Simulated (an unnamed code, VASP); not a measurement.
# VBiO4 (I4_1/amd): VASP beside the unnamed code, part 2 of 2

Aim: how closely do two programs agree when they are given the same cell, functional and k mesh? Of the first pair: The structure shown is the start of the unnamed-code relaxation below; VASP solves that cell, so the two are compared at the walk's first step.

VASP 6.6.1 and the unnamed code.

So far. Step 3 (VASP: single point, PBE0 form with 17.5 % exact …): The run ends at a pressure of 0.74 GPa, with forces up to 0.19 eV/Å.

## 4. Differences

Known differences besides the potentials themselves: exact exchange at q = 0 is treated differently, which shows on coarse meshes; VASP keeps PBE cores, the unnamed code makes them for the functional; fixed occupations in the unnamed code, narrow Gaussian smearing in VASP; the cutoff is 420 eV in the unnamed code and 520 eV in VASP (PREC = Accurate, projectors in real space); VASP takes a coarser grid for exact exchange (PRECFOCK = Fast). Total energies have different zeros and are not compared.

Forces on 7 of the 48 atoms, those with the largest forces and the largest differences (eV/Å; atoms numbered as in POSCAR):

| atom | unnamed code x, y, z | VASP x, y, z |
| --- | --- | --- |
| O26 | 0.196, 0.000, 0.284 | 0.054, 0.000, 0.183 |
| O27 | 0.196, 0.000, 0.284 | 0.054, 0.000, 0.183 |
| O28 | 0.196, 0.000, 0.284 | 0.054, 0.000, 0.183 |
| O29 | 0.000, 0.196, -0.284 | 0.000, 0.054, -0.183 |
| O30 | 0.000, 0.196, -0.284 | 0.000, 0.054, -0.183 |
| O31 | 0.000, 0.196, -0.284 | 0.000, 0.054, -0.183 |
| O32 | 0.000, 0.196, -0.284 | 0.000, 0.054, -0.183 |

The forces differ by 82 meV/Å r.m.s., which is 91.2 % of the r.m.s. force of 0.090 eV/Å (both taken over all components).

## 5. The unnamed code: relaxation, PBE0 form with 17.5 % exact exchange

This run makes the geometry at which the two programs are then compared.

The structure compared here is the end of the unnamed-code relaxation.

This is the run of step 2 again, met here at its other cell.

## 6. VASP: single point, PBE0 form with 17.5 % exact exchange, relaxed atoms in a fixed cell, pair 2

The same cell, functional and mesh now go to VASP, with its own data sets.

The run reads the wave functions of an earlier VASP run, which isn't shown here.

INCAR reads:

```
SYSTEM = VBiO4
PREC = Accurate
ENCUT = 520
EDIFF = 1E-06
NELM = 100
ISMEAR = 0
SIGMA = 0.01
LREAL = Auto
ALGO = Normal
LHFCALC = .TRUE.
AEXX = 0.175
GGA = PE
LASPH = .TRUE.
NBANDS = 241
PRECFOCK = Fast
LORBIT = 11
LWAVE = .FALSE.
LCHARG = .FALSE.
ISIF = 2
```

POSCAR reads:

```
VBiO4
1.0
    0.0000000000      7.3036794000      6.4057177500
    7.3036794000      0.0000000000      6.4057177500
    7.3036794000      7.3036794000      0.0000000000
V Bi O
8 8 32
Direct
    0.1250000000      0.6250000000      0.3750000000
    0.3750000000      0.8750000000      0.6250000000
    0.6250000000      0.1250000000      0.8750000000
    0.8750000000      0.3750000000      0.1250000000
    0.0000000000      0.0000000000      0.5000000000
    0.2500000000      0.2500000000      0.7500000000
    0.5000000000      0.5000000000      0.0000000000
    0.7500000000      0.7500000000      0.2500000000
    0.0000000000      0.0000000000      0.0000000000
    0.2500000000      0.2500000000      0.2500000000
    0.5000000000      0.5000000000      0.5000000000
    0.7500000000      0.7500000000      0.7500000000
    0.1250000000      0.6250000000      0.8750000000
    0.3750000000      0.8750000000      0.1250000000
    0.6250000000      0.1250000000      0.3750000000
    0.8750000000      0.3750000000      0.6250000000
    0.1745669514      0.9931414604      0.3254330486
    0.4245669514      0.2431414604      0.5754330486
    0.6745669514      0.4931414604      0.8254330486
    0.9245669514      0.7431414604      0.0754330486
    0.0495669514      0.3681414604      0.1318585396
    0.2995669514      0.6181414604      0.3818585396
    0.5495669514      0.8681414604      0.6318585396
    0.7995669514      0.1181414604      0.8818585396
    0.1318585396      0.4504330486      0.3681414604
    0.3818585396      0.7004330486      0.6181414604
    0.6318585396      0.9504330486      0.8681414604
    0.8818585396      0.2004330486      0.1181414604
    0.1181414604      0.7995669514      0.2004330486
    0.3681414604      0.0495669514      0.4504330486
    0.6181414604      0.2995669514      0.7004330486
    0.8681414604      0.5495669514      0.9504330486
    0.0068585396      0.8254330486      0.6745669514
    0.2568585396      0.0754330486      0.9245669514
    0.5068585396      0.3254330486      0.1745669514
    0.7568585396      0.5754330486      0.4245669514
    0.2431414604      0.4245669514      0.7568585396
    0.4931414604      0.6745669514      0.0068585396
    0.7431414604      0.9245669514      0.2568585396
    0.9931414604      0.1745669514      0.5068585396
    0.0754330486      0.2568585396      0.7431414604
    0.3254330486      0.5068585396      0.9931414604
    0.5754330486      0.7568585396      0.2431414604
    0.8254330486      0.0068585396      0.4931414604
    0.2004330486      0.8818585396      0.7995669514
    0.4504330486      0.1318585396      0.0495669514
    0.7004330486      0.3818585396      0.2995669514
    0.9504330486      0.6318585396      0.5495669514
```

KPOINTS reads:

```
Automatic mesh
0
Gamma
1 1 1
0 0 0
```

The projector-augmented-wave data sets are V_sv, Bi_d and O (PBE family, release 64).

The run is started by

```console
export OMP_NUM_THREADS=3
mpirun -np 1 vasp_gam
```

Numbers of over 12 decimals in the logs are rounded to 6 here.

What it wrote:

```text
[... set-up lines as in an earlier step ...]
 entering main loop
       N       E                     dE             d eps       ncg     rms          rms(c)
DAV:   1    -0.441743426410E+03   -0.44174E+03   -0.89363E+00   564   0.104E+01    0.130E+01
DAV:   2    -0.441036732782E+03    0.70669E+00   -0.54832E+00   524   0.995E+00    0.418E+00
DAV:   3    -0.441012297027E+03    0.24436E-01   -0.81513E-01   524   0.444E+00    0.270E+00
DAV:   4    -0.441036000048E+03   -0.23703E-01   -0.83202E-02   636   0.933E-01    0.119E+00
[...]
DAV:  13    -0.441030769470E+03   -0.20104E-05   -0.44022E-07   308   0.263E-03    0.500E-03
DAV:  14    -0.441030770713E+03   -0.12426E-05   -0.27618E-07   308   0.200E-03    0.310E-03
DAV:  15    -0.441030771457E+03   -0.74430E-06   -0.13422E-07   308   0.140E-03
   1 F= -.44103077E+03 E0= -.44103077E+03  d E =-.131944-113
```

Parts of OUTCAR (step 6):

```text
  Total        6.6257799      6.6257799      5.9717855      0.0000000     -0.0000000      0.0000000
  in kB       15.5333952     15.5333952     14.0001789      0.0000000     -0.0000000      0.0000000
  external PRESSURE =      15.0223231 kB  Pullay stress =       0.0000000 kB

 POSITION                                       TOTAL-FORCE (eV/Angst)
 -----------------------------------------------------------------------------------
      7.30368      3.65184      4.80429        -0.000000     -0.000000      0.000000
     10.95552      7.30368      8.00715         0.000000     -0.000000      0.000000
      7.30368     10.95552      4.80429         0.000000     -0.000000      0.000000
      3.65184      7.30368      8.00715        -0.000000     -0.000000      0.000000
      3.65184      3.65184      0.00000         0.000000     -0.000000      0.000000
      7.30368      7.30368      3.20286        -0.000000     -0.000000      0.000000
      3.65184      3.65184      6.40572        -0.000000     -0.000000      0.000000
      7.30368      7.30368      9.60858        -0.000000     -0.000000      0.000000
      0.00000      0.00000      0.00000        -0.000000     -0.000000     -0.000000
      3.65184      3.65184      3.20286        -0.000000     -0.000000     -0.000000
      7.30368      7.30368      6.40572        -0.000000     -0.000000      0.000000
     10.95552     10.95552      9.60858        -0.000000     -0.000000      0.000000
     10.95552      7.30368      4.80429         0.000000     -0.000000     -0.000000
      7.30368      3.65184      8.00715         0.000000     -0.000000      0.000000
[...]
-----------------------------------------------------------------------------------
    total drift:                                0.000057      0.000060      0.000015

  FREE ENERGIE OF THE ION-ELECTRON SYSTEM (eV)
  ---------------------------------------------------
  free  energy   TOTEN  =      -441.0307714569 eV

  energy  without entropy=     -441.0307714569  energy(sigma->0) =     -441.03077146

[... 2 parts as in an earlier step ...]

[... 1 further part left out ...]
[key lines of the parts left out:]
E-fermi :   2.2081
```

The run ends at a pressure of 1.50 GPa, with forces up to 0.18 eV/Å.

## 7. Comparison

The two programs side by side:

| quantity | unnamed code | VASP | difference |
| --- | --- | --- | --- |
| gap on the k mesh (eV) | 4.685 | 4.729 | -0.044 |

Forces on 7 of the 48 atoms, those with the largest forces and the largest differences (eV/Å; atoms numbered as in POSCAR):

| atom | unnamed code x, y, z | VASP x, y, z |
| --- | --- | --- |
| O26 | -0.002, 0.000, -0.001 | -0.148, 0.000, -0.105 |
| O27 | -0.002, 0.000, -0.001 | -0.148, 0.000, -0.105 |
| O28 | -0.002, 0.000, -0.001 | -0.148, 0.000, -0.105 |
| O29 | 0.000, -0.002, 0.001 | 0.000, -0.148, 0.105 |
| O30 | 0.000, -0.002, 0.001 | 0.000, -0.148, 0.105 |
| O31 | 0.000, -0.002, 0.001 | 0.000, -0.148, 0.105 |
| O32 | 0.000, -0.002, 0.001 | 0.000, -0.148, 0.105 |

The forces differ by 85 meV/Å r.m.s., where the r.m.s. force is 0.001 eV/Å in the unnamed code and 0.086 eV/Å in VASP: the atoms lie near their places of rest in the unnamed code, so a percentage would say little (all taken over all components). A gap on the mesh is an upper bound, since the band edges may lie between its points; neither run holds spin-orbit coupling, which can move the band edges of a compound of Bi.

## 8. Outcome

```yaml
r_m_s_force_difference_single_point_pbe0_form_with_17p5_exact_exchange_start_cell_pair_1: 82 meV/Å
r_m_s_force_difference_single_point_pbe0_form_with_17p5_exact_exchange_relaxed_atoms_in_a_fixed_cell_pair_2: 85 meV/Å
difference_in_gap_on_the_k_mesh_single_point_pbe0_form_with_17p5_exact_exchange_relaxed_atoms_in_a_fixed_cell_pair_2: -0.044 eV
```

What this shows: The r.m.s. force difference is 85 meV/Å (single point, PBE0 form with 17.5 % exact exchange, relaxed atoms in a fixed cell, pair 2), beyond the 12 meV/Å picked in this series as the mark of a large difference. What causes the difference of the single point, PBE0 form with 17.5 % exact exchange, start cell, pair 1 pair stays open here. What causes the difference of the single point, PBE0 form with 17.5 % exact exchange, relaxed atoms in a fixed cell, pair 2 pair stays open here. How closely two codes agree says nothing of how well the functional describes the real material.

[Lines on the potential files, build, host, timing and source positions are cut from VASP's logs without a mark.]

[Logs are printed without paths, hosts, clocks, repeated set-up lines and the standing remarks that a program may print on its own settings, such as how far it seeks lower states.]

[Hosts, paths, dates, database ids (printed as entryN), source tags and the programs' standing remarks are cut or masked in the printed files.]

[VASP runs that did not converge can be left out without a line of their own.]
